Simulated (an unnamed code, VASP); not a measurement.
**YSi2Ru2: VASP beside the unnamed code**

Wanted: the spread between two codes on one cell, functional and k mesh. The cell is taken from a series of VASP runs on this material, whose earlier steps may have relaxed, scaled or displaced it; both programs get it as it stands.

Program: the unnamed code. Level of theory: plane waves, with VASP 6.6.1 beside it; relaxation of cell and atoms at PBEsol with D3(BJ). Results are calculated unless marked as measured.

### 1. The starting structure

Symmetry: I4/mmm, No. 139, tetragonal system. The conventional cell has a = 4.102 Å, b = 4.102 Å, c = 9.393 Å, α = 90.00°, β = 90.00°, γ = 90.00°. Nearest to Ru lie 4 Si at 2.34 Å and 4 Ru at 2.90 Å and 4 Y at 3.12 Å. Nearest to Y lie 8 Ru at 3.12 Å and 10 Si at 3.15 to 3.48 Å. Nearest to Si lie 4 Ru at 2.34 Å and 1 Si at 2.44 Å and 5 Y at 3.15 to 3.48 Å. Farther neighbours are not listed.

As a file:

```cif
data_structure
_symmetry_space_group_name_H-M 'P 1'
_symmetry_Int_Tables_number 1
_cell_length_a 5.5199
_cell_length_b 5.5199
_cell_length_c 5.5199
_cell_angle_alpha 136.379
_cell_angle_beta 136.379
_cell_angle_gamma 63.394
_cell_volume 79.01
loop_
_atom_site_label
_atom_site_type_symbol
_atom_site_fract_x
_atom_site_fract_y
_atom_site_fract_z
_atom_site_occupancy
Ru1 Ru 0.25000 0.75000 0.50000 1
Ru2 Ru 0.75000 0.25000 0.50000 1
Y3 Y 0.00000 0.00000 0.00000 1
Si4 Si 0.62988 0.62988 0.00000 1
Si5 Si 0.37012 0.37012 0.00000 1
```

### 2. VASP: relaxation of cell and atoms, PBEsol with D3(BJ)

The relaxed volume is the usual yardstick between codes: its relative difference is about their pressure difference at one cell divided by the bulk modulus.

Lines of VASP's logs that name or quote its potential files are left out.

Contents of INCAR:

```
SYSTEM = YSi2Ru2
PREC = Accurate
ENCUT = 450
EDIFF = 1E-06
NELM = 100
ISMEAR = 1
SIGMA = 0.15
LREAL = .FALSE.
ALGO = Normal
GGA = PS
IVDW = 12
NBANDS = 29
LORBIT = 11
LWAVE = .FALSE.
LCHARG = .FALSE.
KPAR = 4
IBRION = 2
NSW = 50
ISIF = 3
EDIFFG = -0.004
```

Contents of POSCAR:

```
YSi2Ru2
1.0
   -2.0508401506      2.0508401506      4.6965465431
    2.0508401506     -2.0508401506      4.6965465431
    2.0508401506      2.0508401506     -4.6965465431
Ru Y Si
2 1 2
Direct
    0.2500000000      0.7500000000      0.5000000000
    0.7500000000      0.2500000000      0.5000000000
    0.0000000000      0.0000000000      0.0000000000
    0.6298833005      0.6298833005      0.0000000000
    0.3701166995      0.3701166995      0.0000000000
```

Contents of KPOINTS:

```
Automatic mesh
0
Gamma
10 10 10
0 0 0
```

PAW data sets: Ru_pv, Y_sv and Si (PBE family, release 64).

Started as:

```sh
$ mpirun -np 4 vasp_std
```

Numbers of over 12 decimals in the logs are rounded to 6 here.

The program printed:

```text
[banner, memory and clock lines left out]
running    4 mpi-ranks, on    1 nodes
 distrk:  each k-point on    1 cores,    4 groups
 distr:  one band on    1 cores,    1 groups

 POSCAR found type information on POSCAR RuY Si
 POSCAR found :  3 types and       5 ions
|                                                                             |
|               ----> ADVICE to this user running VASP <----                  |
|                                                                             |
|     You enforced a specific xc type in the INCAR file but a different       |
|     [... a line on the potential file left out ...]
|     I HOPE YOU KNOW WHAT YOU ARE DOING!                                     |
|                                                                             |

 LDA part: xc-table for (Slater+PW92), standard interpolation
 POSCAR, INCAR and KPOINTS ok, starting setup
 FFT: planning ... GRIDC
 FFT: planning ... GRID_SOFT
 FFT: planning ... GRID
 WAVECAR not read
 entering main loop
       N       E                     dE             d eps       ncg     rms          rms(c)
DAV:   1     0.366433936748E+03    0.36643E+03   -0.24263E+04  6060   0.145E+03
DAV:   2    -0.292269724732E+02   -0.39566E+03   -0.38217E+03  6379   0.416E+02
DAV:   3    -0.452247252044E+02   -0.15998E+02   -0.15463E+02  8041   0.745E+01
DAV:   4    -0.457695517766E+02   -0.54483E+00   -0.54373E+00  8617   0.108E+01
DAV:   5    -0.457777362066E+02   -0.81844E-02   -0.81834E-02  7671   0.135E+00    0.371E+01
DAV:   6    -0.437195071375E+02    0.20582E+01   -0.84236E+00  6676   0.187E+01    0.201E+01
DAV:   7    -0.435362443968E+02    0.18326E+00   -0.38144E+00  8738   0.107E+01    0.164E+01
DAV:   8    -0.432796879537E+02    0.25656E+00   -0.18333E+00  6939   0.859E+00    0.534E+00
DAV:   9    -0.432689848442E+02    0.10703E-01   -0.14322E-01  6962   0.237E+00    0.976E-01
DAV:  10    -0.432682555975E+02    0.72925E-03   -0.69513E-03  8873   0.439E-01    0.275E-01
DAV:  11    -0.432682313988E+02    0.24199E-04   -0.10094E-03  7193   0.214E-01    0.649E-02
DAV:  12    -0.432682032035E+02    0.28195E-04   -0.14626E-04  6920   0.847E-02    0.307E-02
DAV:  13    -0.432682036566E+02   -0.45309E-06   -0.21576E-05  7825   0.268E-02    0.156E-02
DAV:  14    -0.432682033021E+02    0.35453E-06   -0.80421E-07  4566   0.598E-03
   1 F= -.45697536E+02 E0= -.45697629E+02  d E =-.456975E+02
 curvature:   0.00 expect dE= 0.000E+00 dE for cont linesearch  0.000E+00
 trial: gam= 0.00000 g(F)=  0.230E-07 g(S)=  0.757E-05 ort = 0.000E+00 (trialstep = 0.100E+01)
 search vector abs. value=  0.759E-05
 bond charge predicted
       N       E                     dE             d eps       ncg     rms          rms(c)
DAV:   1    -0.432674341997E+02    0.76946E-03   -0.23134E-03  6451   0.407E-01    0.117E-01
DAV:   2    -0.432673774473E+02    0.56752E-04   -0.15045E-03  6863   0.296E-01    0.794E-02
DAV:   3    -0.432672938153E+02    0.83632E-04   -0.31304E-04  6822   0.138E-01    0.142E-02
DAV:   4    -0.432672922887E+02    0.15266E-05   -0.28501E-05  9727   0.294E-02    0.160E-02
DAV:   5    -0.432672927560E+02   -0.46724E-06   -0.20142E-06  5997   0.737E-03
   2 F= -.45697536E+02 E0= -.45697630E+02  d E =0.634788E-06
 trial-energy change:    0.000001  1 .order   -0.000002   -0.000008    0.000003
 step:   0.6963(harm=  0.6963)  dis= 0.00002  next Energy=   -45.697539 (dE=-0.264E-05)
 reached required accuracy - stopping structural energy minimisation
```

OUTCAR, selected parts (step 2):

```text
ion  position               nearest neighbor table
   1  0.250  0.750  0.500-   5 2.34   4 2.34   5 2.34   4 2.34   2 2.90   2 2.90   2 2.90   2 2.90
                             3 3.12   3 3.12   3 3.12   3 3.12
   2  0.750  0.250  0.500-   5 2.34   4 2.34   5 2.34   4 2.34   1 2.90   1 2.90   1 2.90   1 2.90
                             3 3.12   3 3.12   3 3.12   3 3.12
   3  0.000  0.000  0.000-   2 3.12   1 3.12   1 3.12   2 3.12   1 3.12   2 3.12   2 3.12   1 3.12
                             4 3.15   5 3.15   4 3.15   5 3.15   4 3.15   5 3.15   4 3.15   5 3.15
   4  0.630  0.630  0.000-   1 2.34   2 2.34   1 2.34   2 2.34   5 2.44   3 3.15   3 3.15   3 3.15
                             3 3.15   3 3.48
   5  0.370  0.370  0.000-   1 2.34   2 2.34   1 2.34   2 2.34   4 2.44   3 3.15   3 3.15   3 3.15
                             3 3.15   3 3.48

  LATTYP: Found a body centered tetragonal cell.
 ALAT       =     4.1016803012
 C/A-ratio  =     2.2900597795

 Subroutine GETGRP returns: Found 16 space group operations
 (whereof 16 operations were pure point group operations)

The static configuration has the point symmetry D_4h.

 Found    102 irreducible k-points:

   k-points           NKPTS =    102   k-points in BZ     NKDIM =    102   number of bands    NBANDS=     29

   dimension x,y,z NGX =    40 NGY =   40 NGZ =   40
   dimension x,y,z NGXF=    80 NGYF=   80 NGZF=   80

   ENCUT  =  450.0 eV  33.07 Ry    5.75 a.u.   9.55  9.55  9.55*2*pi/ulx,y,z

   NELECT =      47.0000    total number of electrons

 k-points in reciprocal lattice and weights: Automatic mesh
   0.00000000  0.00000000  0.00000000       0.001
   0.10000000 -0.00000000  0.00000000       0.008
   0.20000000 -0.00000000  0.00000000       0.008
   0.30000000 -0.00000000  0.00000000       0.008
   0.40000000  0.00000000  0.00000000       0.008
   0.50000000 -0.00000000  0.00000000       0.004
   0.10000000  0.10000000  0.00000000       0.008
   0.20000000  0.10000000  0.00000000       0.016
   0.30000000  0.10000000  0.00000000       0.016
[...]
-0.40000000 -0.40000000  0.40000000       0.002
   0.50000000  0.50000000  0.50000000       0.001

 Edisp (eV)   -2.42933

 average (electrostatic) potential at core
       1 -69.9876       2 -69.9876       3 -31.0356       4 -79.4740       5 -79.4740

 E-fermi :   8.8535

 k-point     1 :       0.0000    0.0000    0.0000
  band No.  band energies     occupation
    ...
     20       8.0528      2.00000
     21       8.3705      2.00005
     22       8.5080      2.00532
     23       8.5080      2.00532
     24       8.6207      2.05059
     25       8.9556      0.09432
     26      10.4722     -0.00000
     27      12.0122      0.00000
     28      12.1906      0.00000
     29      12.1906      0.00000

 k-point     2 :       0.1000   -0.0000    0.0000
  band No.  band energies     occupation
    ...
     20       7.8474      2.00000
     21       8.3817      2.00008
     22       8.3840      2.00009
     23       8.5198      2.00724
     24       8.6523      2.06736
     25       8.9950     -0.03632
     26      10.5571     -0.00000
     27      11.3489     -0.00000
     28      11.8781      0.00000
     29      13.0382      0.00000

 k-point     3 :       0.2000   -0.0000    0.0000
  band No.  band energies     occupation
    ...
     20       7.8940      2.00000
     21       8.0627      2.00000
     22       8.2351      2.00000
     23       8.3343      2.00001
     24       8.6127      2.04565
     25       9.3945     -0.00000
     26      10.4949     -0.00000
     27      11.1333     -0.00000
     28      11.6681     -0.00000
     29      14.0732      0.00000

 Edisp (eV)   -2.43024

  Total       0.01798     0.01798     0.00586     0.00000    -0.00000     0.00000
  in kB       0.36478     0.36478     0.11878     0.00000    -0.00000     0.00000
  external pressure =        0.28 kB  Pullay stress =        0.00 kB

  energy-cutoff  :      450.00
  volume of cell :       78.98
      direct lattice vectors                 reciprocal lattice vectors
    -2.050734018  2.050734018  4.695324584     0.000000000  0.243815139  0.106488911
     2.050734018 -2.050734018  4.695324584     0.243815139  0.000000000  0.106488911
     2.050734018  2.050734018 -4.695324584     0.243815139  0.243815139  0.000000000

 POSITION                                       TOTAL-FORCE (eV/Angst)
 -----------------------------------------------------------------------------------
      2.05073      0.00000      2.34766        -0.000000     -0.000000     -0.000000
      0.00000      2.05073      2.34766        -0.000000     -0.000000      0.000000
      0.00000      0.00000      9.39065        -0.000000     -0.000000      0.000000
      2.05073      2.05073      1.21966         0.000000      0.000000     -0.001546
      2.05073      2.05073     -1.21966        -0.000000     -0.000000      0.001546
 -----------------------------------------------------------------------------------
    total drift:                                0.000000     -0.000000     -0.000000

  FREE ENERGIE OF THE ION-ELECTRON SYSTEM (eV)
  ---------------------------------------------------
  free  energy   TOTEN  =       -45.6975355398 eV

  energy  without entropy=      -45.6978176462  energy(sigma->0) =      -45.69762958

 reached required accuracy - stopping structural energy minimisation

 total charge
# of ion       s       p       d       f       tot
--------------------------------------------------
    1        0.371   6.304   6.250   0.000  12.925
    2        0.371   6.304   6.250   0.000  12.925
    3        2.194   6.394   0.989   0.048   9.625
    4        0.762   0.958   0.000   0.000   1.719
    5        0.762   0.958   0.000   0.000   1.719
--------------------------------------------------
tot          4.458  20.918  13.489   0.048  38.913

[... 3 further parts left out ...]
```

CONTCAR:

```
YSi2Ru2
   1.00000000000000
    -2.0507340183317897    2.0507340183317897    4.6953245842833722
     2.0507340183317897   -2.0507340183317897    4.6953245842833722
     2.0507340183317897    2.0507340183317897   -4.6953245842833722
  Ru              Y               Si
     2     1     2
Direct
     0.2500000000000000    0.7500000000000000    0.5000000000000000
     0.7500000000000000    0.2500000000000000    0.5000000000000000
     1.0000000000000000    1.0000000000000000    0.0000000000000000
     0.6298807911338399    0.6298807911338399    1.0000000000000000
     0.3701192088661601    0.3701192088661601    1.0000000000000000
```

This run has no spin polarisation. Its electron count is odd, so without a moment it is a metal by construction. Dispersion corrections of this kind ignore metallic screening and tend to overbind metals. The run keeps the 16 symmetry operations of its start, so it cannot find a distortion of lower symmetry.

[end of part 1 of 2]

[Lines on the potential files, build, host, timing and source positions are cut from VASP's logs without a mark.]

[Logs are printed without paths, hosts, clocks, repeated set-up lines and the standing remarks that a program may print on its own settings, such as how far it seeks lower states.]

[Hosts, paths, dates, database ids (printed as entryN), source tags and the programs' standing remarks are cut or masked in the printed files.]
